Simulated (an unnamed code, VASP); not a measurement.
**PrBi in two plane-wave programs**

One calculation is typed for both programs; each brings its own data sets and cutoff. How far apart do they land? The cell is taken from a series of VASP runs on this material, whose earlier steps may have relaxed, scaled or displaced it; both programs get it as it stands.

Method: plane waves, with VASP 6.6.1 beside it; relaxation of cell and atoms at PBEsol with D3(BJ), in the unnamed code.

In doubt: a part-filled 4f shell, where there is one, can sit in one of many states, so energies may not be the lowest and differences between runs may mislead; derivatives with an open 4f shell can jump between states, which bears on forces and vibrations.

## (1) The structure

The structure is cubic, space group Fm-3m (No. 225). The conventional cell has a = 6.310 Å, b = 6.310 Å, c = 6.310 Å, α = 90.00°, β = 90.00°, γ = 90.00°. Bi has 6 Pr at 3.16 Å nearest. Nearest to Pr lie 6 Bi at 3.16 Å. Farther neighbours are not listed.

## (2) VASP: relaxation of cell and atoms, PBEsol with D3(BJ)

The relaxed volume is the usual yardstick between codes: its relative difference is about their pressure difference at one cell divided by the bulk modulus.

Lines of VASP's logs that name or quote its potential files are left out.

Input file INCAR:

```
SYSTEM = PrBi
PREC = Accurate
ENCUT = 450
EDIFF = 1E-06
NELM = 150
ISMEAR = 1
SIGMA = 0.15
LREAL = .FALSE.
ALGO = Normal
GGA = PS
IVDW = 12
NBANDS = 21
ISPIN = 2
MAGMOM = 0 2
LMAXMIX = 6
AMIX = 0.2
BMIX = 1E-04
AMIX_MAG = 0.8
BMIX_MAG = 1E-04
LORBIT = 11
LWAVE = .FALSE.
LCHARG = .FALSE.
KPAR = 2
IBRION = 2
NSW = 50
ISIF = 3
EDIFFG = -0.01
```

Input file POSCAR:

```
PrBi
1.0
    0.0000000000      3.1551138831      3.1551138831
    3.1551138831      0.0000000000      3.1551138831
    3.1551138831      3.1551138831      0.0000000000
Bi Pr
1 1
Direct
    0.5000000000      0.5000000000      0.5000000000
    0.0000000000      0.0000000000      0.0000000000
```

Input file KPOINTS:

```
Automatic mesh
0
Gamma
12 12 12
0 0 0
```

PAW data sets: Bi_d and Pr (PBE family, release 64).

Launch:

```
$ mpirun -np 2 vasp_std
```

Numbers of over 12 decimals in the logs are rounded to 6 here.

What it wrote:

```text
[banner, memory and clock lines left out]
running    2 mpi-ranks, on    1 nodes
 distrk:  each k-point on    1 cores,    2 groups
 distr:  one band on    1 cores,    1 groups

 POSCAR found type information on POSCAR BiPr
 POSCAR found :  2 types and       2 ions
|                                                                             |
|               ----> ADVICE to this user running VASP <----                  |
|                                                                             |
|     You enforced a specific xc type in the INCAR file but a different       |
|     [... a line on the potential file left out ...]
|     I HOPE YOU KNOW WHAT YOU ARE DOING!                                     |
|                                                                             |

 LDA part: xc-table for (Slater+PW92), standard interpolation
 POSCAR, INCAR and KPOINTS ok, starting setup
 FFT: planning ... GRIDC
 FFT: planning ... GRID_SOFT
 FFT: planning ... GRID
 WAVECAR not read
 entering main loop
       N       E                     dE             d eps       ncg     rms          rms(c)
DAV:   1     0.275103186786E+03    0.27510E+03   -0.11728E+04  6648   0.229E+03
DAV:   2     0.211448140223E+02   -0.25396E+03   -0.24640E+03  7826   0.431E+02
DAV:   3    -0.119823407930E+02   -0.33127E+02   -0.31692E+02  9309   0.179E+02
DAV:   4    -0.137841626294E+02   -0.18018E+01   -0.17211E+01 10842   0.381E+01
DAV:   5    -0.138900802851E+02   -0.10592E+00   -0.10352E+00 10533   0.647E+00    0.323E+01
DAV:   6    -0.156893836350E+02   -0.17993E+01   -0.67289E+01  8920   0.525E+01    0.560E+01
DAV:   7    -0.121012411902E+02    0.35881E+01   -0.31955E+01 10276   0.574E+01    0.277E+01
DAV:   8    -0.121013695374E+02   -0.12835E-03   -0.81746E-01  9991   0.540E+00    0.227E+01
DAV:   9    -0.119197999149E+02    0.18157E+00   -0.29650E-01 10959   0.595E+00    0.125E+01
DAV:  10    -0.119240233530E+02   -0.42234E-02   -0.12601E-01 11096   0.284E+00    0.617E+00
DAV:  11    -0.119371640419E+02   -0.13141E-01   -0.44561E-02 11106   0.173E+00    0.374E+00
DAV:  12    -0.119406570243E+02   -0.34930E-02   -0.17192E-02 10303   0.125E+00    0.419E+00
DAV:  13    -0.118711042682E+02    0.69553E-01   -0.32974E-02 10181   0.224E+00    0.958E-01
DAV:  14    -0.119358906683E+02   -0.64786E-01   -0.36897E-02  9568   0.233E+00    0.171E+00
DAV:  15    -0.119418828940E+02   -0.59922E-02   -0.35138E-03 10358   0.807E-01    0.416E-01
DAV:  16    -0.119413481285E+02    0.53477E-03   -0.92814E-04 11176   0.384E-01    0.111E-01
DAV:  17    -0.119418870781E+02   -0.53895E-03   -0.32180E-04 10700   0.239E-01    0.849E-02
DAV:  18    -0.119418729422E+02    0.14136E-04   -0.34677E-05 10926   0.689E-02    0.679E-02
DAV:  19    -0.119418683582E+02    0.45840E-05   -0.18884E-05 10118   0.632E-02    0.267E-02
DAV:  20    -0.119418664065E+02    0.19518E-05   -0.58519E-06  8091   0.320E-02    0.123E-02
DAV:  21    -0.119418682647E+02   -0.18582E-05   -0.47741E-07  4163   0.146E-02    0.117E-02
DAV:  22    -0.119418690387E+02   -0.77403E-06   -0.41887E-07  3996   0.128E-02
   1 F= -.12982640E+02 E0= -.12980401E+02  d E =-.129826E+02  mag=     2.0007
 curvature:   0.00 expect dE= 0.000E+00 dE for cont linesearch  0.000E+00
 trial: gam= 0.00000 g(F)=  0.180E-58 g(S)=  0.550E-06 ort = 0.000E+00 (trialstep = 0.100E+01)
 search vector abs. value=  0.550E-06
 reached required accuracy - stopping structural energy minimisation
```

OUTCAR, selected parts (step 2):

```text
ion  position               nearest neighbor table
   1  0.500  0.500  0.500-   2 3.16   2 3.16   2 3.16   2 3.16   2 3.16   2 3.16
   2  0.000  0.000  0.000-   1 3.16   1 3.16   1 3.16   1 3.16   1 3.16   1 3.16

  LATTYP: Found a face centered cubic cell.
 ALAT       =     6.3102277662

 Subroutine GETGRP returns: Found 48 space group operations
 (whereof 48 operations were pure point group operations)

The static configuration has the point symmetry O_h .

 Found     72 irreducible k-points:

   k-points           NKPTS =     72   k-points in BZ     NKDIM =     72   number of bands    NBANDS=     21

   dimension x,y,z NGX =    32 NGY =   32 NGZ =   32
   dimension x,y,z NGXF=    64 NGYF=   64 NGZF=   64

   ENCUT  =  450.0 eV  33.07 Ry    5.75 a.u.   7.72  7.72  7.72*2*pi/ulx,y,z

   NELECT =      28.0000    total number of electrons

 k-points in reciprocal lattice and weights: Automatic mesh
   0.00000000  0.00000000  0.00000000       0.001
   0.08333333  0.00000000  0.00000000       0.005
   0.16666667  0.00000000  0.00000000       0.005
   0.25000000  0.00000000  0.00000000       0.005
   0.33333333  0.00000000  0.00000000       0.005
   0.41666667  0.00000000  0.00000000       0.005
   0.50000000  0.00000000  0.00000000       0.002
   0.08333333  0.08333333  0.00000000       0.003
   0.16666667  0.08333333  0.00000000       0.014
[...]
-0.33333333  0.50000000  0.16666667       0.007
  -0.25000000  0.50000000  0.25000000       0.003

 average (electrostatic) potential at core
       1-102.9489       2 -72.9009

 E-fermi :   6.6403

 spin component 1
 k-point     1 :       0.0000    0.0000    0.0000
  band No.  band energies     occupation
    ...
      9     -11.1891      1.00000
     10      -4.2235      1.00000
     11       6.2133      1.00021
     12       6.2133      1.00021
     13       6.2133      1.00021
     14       6.6589      0.39559
     15       6.6589      0.39559
     16       6.6589      0.39558
     17       6.8905     -0.01996
     18       7.8543     -0.00000
    ...

 k-point     2 :       0.0833    0.0000    0.0000
  band No.  band energies     occupation
    ...
      9     -11.1840      1.00000
     10      -4.1457      1.00000
     11       5.9992      1.00000
     12       6.1396      1.00001
     13       6.1396      1.00001
     14       6.6452      0.47234
     15       6.6452      0.47233
     16       6.6593      0.39356
     17       6.8792     -0.02339
     18       7.5072     -0.00000
    ...

 k-point     3 :       0.1667    0.0000    0.0000
  band No.  band energies     occupation
    ...
     11       5.3131      1.00000
     12       5.9005      1.00000
     13       5.9005      1.00000
     14       6.6144      0.64378
     15       6.6144      0.64377
     16       6.6606      0.38643
     17       6.8429     -0.03340
     18       7.1621     -0.00001
     19       7.3147     -0.00000
     20       7.3147     -0.00000
    ...

 k-point     4 :       0.2500    0.0000    0.0000
  band No.  band energies     occupation
    ...
     11       4.4284      1.00000
     12       5.5385      1.00000
     13       5.5385      1.00000
     14       6.5825      0.80058
     15       6.5825      0.80057
     16       6.6625      0.37597
     17       6.8060     -0.03286
     18       7.0678     -0.00021
     19       7.0714     -0.00019
     20       7.0714     -0.00019
    ...

 k-point     5 :       0.3333    0.0000    0.0000
  band No.  band energies     occupation
    ...
     11       3.6423      1.00000
     12       5.1914      1.00000
     13       5.1914      1.00000
     14       6.5582      0.89476
     15       6.5582      0.89475
     16       6.6644      0.36586
     17       6.7955     -0.02839
     18       6.9662     -0.00440
     19       6.9662     -0.00440
     20       7.0528     -0.00035
    ...

 k-point     6 :       0.4167    0.0000    0.0000
  band No.  band energies     occupation
    ...
     11       3.1019      1.00000
     12       4.9570      1.00000
     13       4.9570      1.00000
     14       6.5437      0.93870
     15       6.5437      0.93869
     16       6.6657      0.35883
     17       6.8000     -0.03063
     18       6.9230     -0.01140
     19       6.9230     -0.01140
     20       7.0569     -0.00031
    ...

 Edisp (eV)   -1.04077

  Total      -0.00276    -0.00276    -0.00276     0.00000     0.00000    -0.00000
  in kB      -0.07029    -0.07029    -0.07029     0.00000     0.00000    -0.00000
  external pressure =       -0.07 kB  Pullay stress =        0.00 kB

  energy-cutoff  :      450.00
  volume of cell :       62.82
      direct lattice vectors                 reciprocal lattice vectors
     0.000000000  3.155113883  3.155113883    -0.158472885  0.158472885  0.158472885
     3.155113883  0.000000000  3.155113883     0.158472885 -0.158472885  0.158472885
     3.155113883  3.155113883  0.000000000     0.158472885  0.158472885 -0.158472885

 POSITION                                       TOTAL-FORCE (eV/Angst)
 -----------------------------------------------------------------------------------
      3.15511      3.15511      3.15511         0.000000      0.000000      0.000000
      0.00000      0.00000      0.00000        -0.000000     -0.000000     -0.000000
 -----------------------------------------------------------------------------------
    total drift:                                0.000000     -0.000000      0.000000

  FREE ENERGIE OF THE ION-ELECTRON SYSTEM (eV)
  ---------------------------------------------------
  free  energy   TOTEN  =       -12.9826397475 eV

  energy  without entropy=      -12.9759244232  energy(sigma->0) =      -12.98040131

 reached required accuracy - stopping structural energy minimisation

 total charge
# of ion       s       p       d       f       tot
--------------------------------------------------
    1        1.436   1.759   9.888   0.000  13.084
    2        1.948   5.339   0.548   2.112   9.947
--------------------------------------------------
tot          3.384   7.099  10.436   2.112  23.031

 magnetization (x)
# of ion       s       p       d       f       tot
--------------------------------------------------
    1       -0.005  -0.072   0.005   0.000  -0.072
    2       -0.014  -0.040   0.027   1.934   1.906
--------------------------------------------------
tot         -0.019  -0.113   0.032   1.934   1.834

[... 6 further parts left out ...]
```

The cell holds one magnetic atom, so no antiferromagnetic order fits into it. Without U or exact exchange, f electrons of an open shell come out too delocalised. LASPH is off, so gradient terms of the non-spherical density inside the spheres are left out; for open d or f shells this can shift gaps and moments. The PAW data sets were made with PBE, which is usual practice but a small mismatch for other functionals. Dispersion corrections of this kind ignore metallic screening and tend to overbind metals. The run keeps the 48 symmetry operations of its start, so it cannot find a distortion of lower symmetry.

(Continued in part 2 of 2.)

[Lines on the potential files, build, host, timing and source positions are cut from VASP's logs without a mark.]

[Logs are printed without paths, hosts, clocks, repeated set-up lines and the standing remarks that a program may print on its own settings, such as how far it seeks lower states.]

[Hosts, paths, dates, database ids (printed as entryN), source tags and the programs' standing remarks are cut or masked in the printed files.]
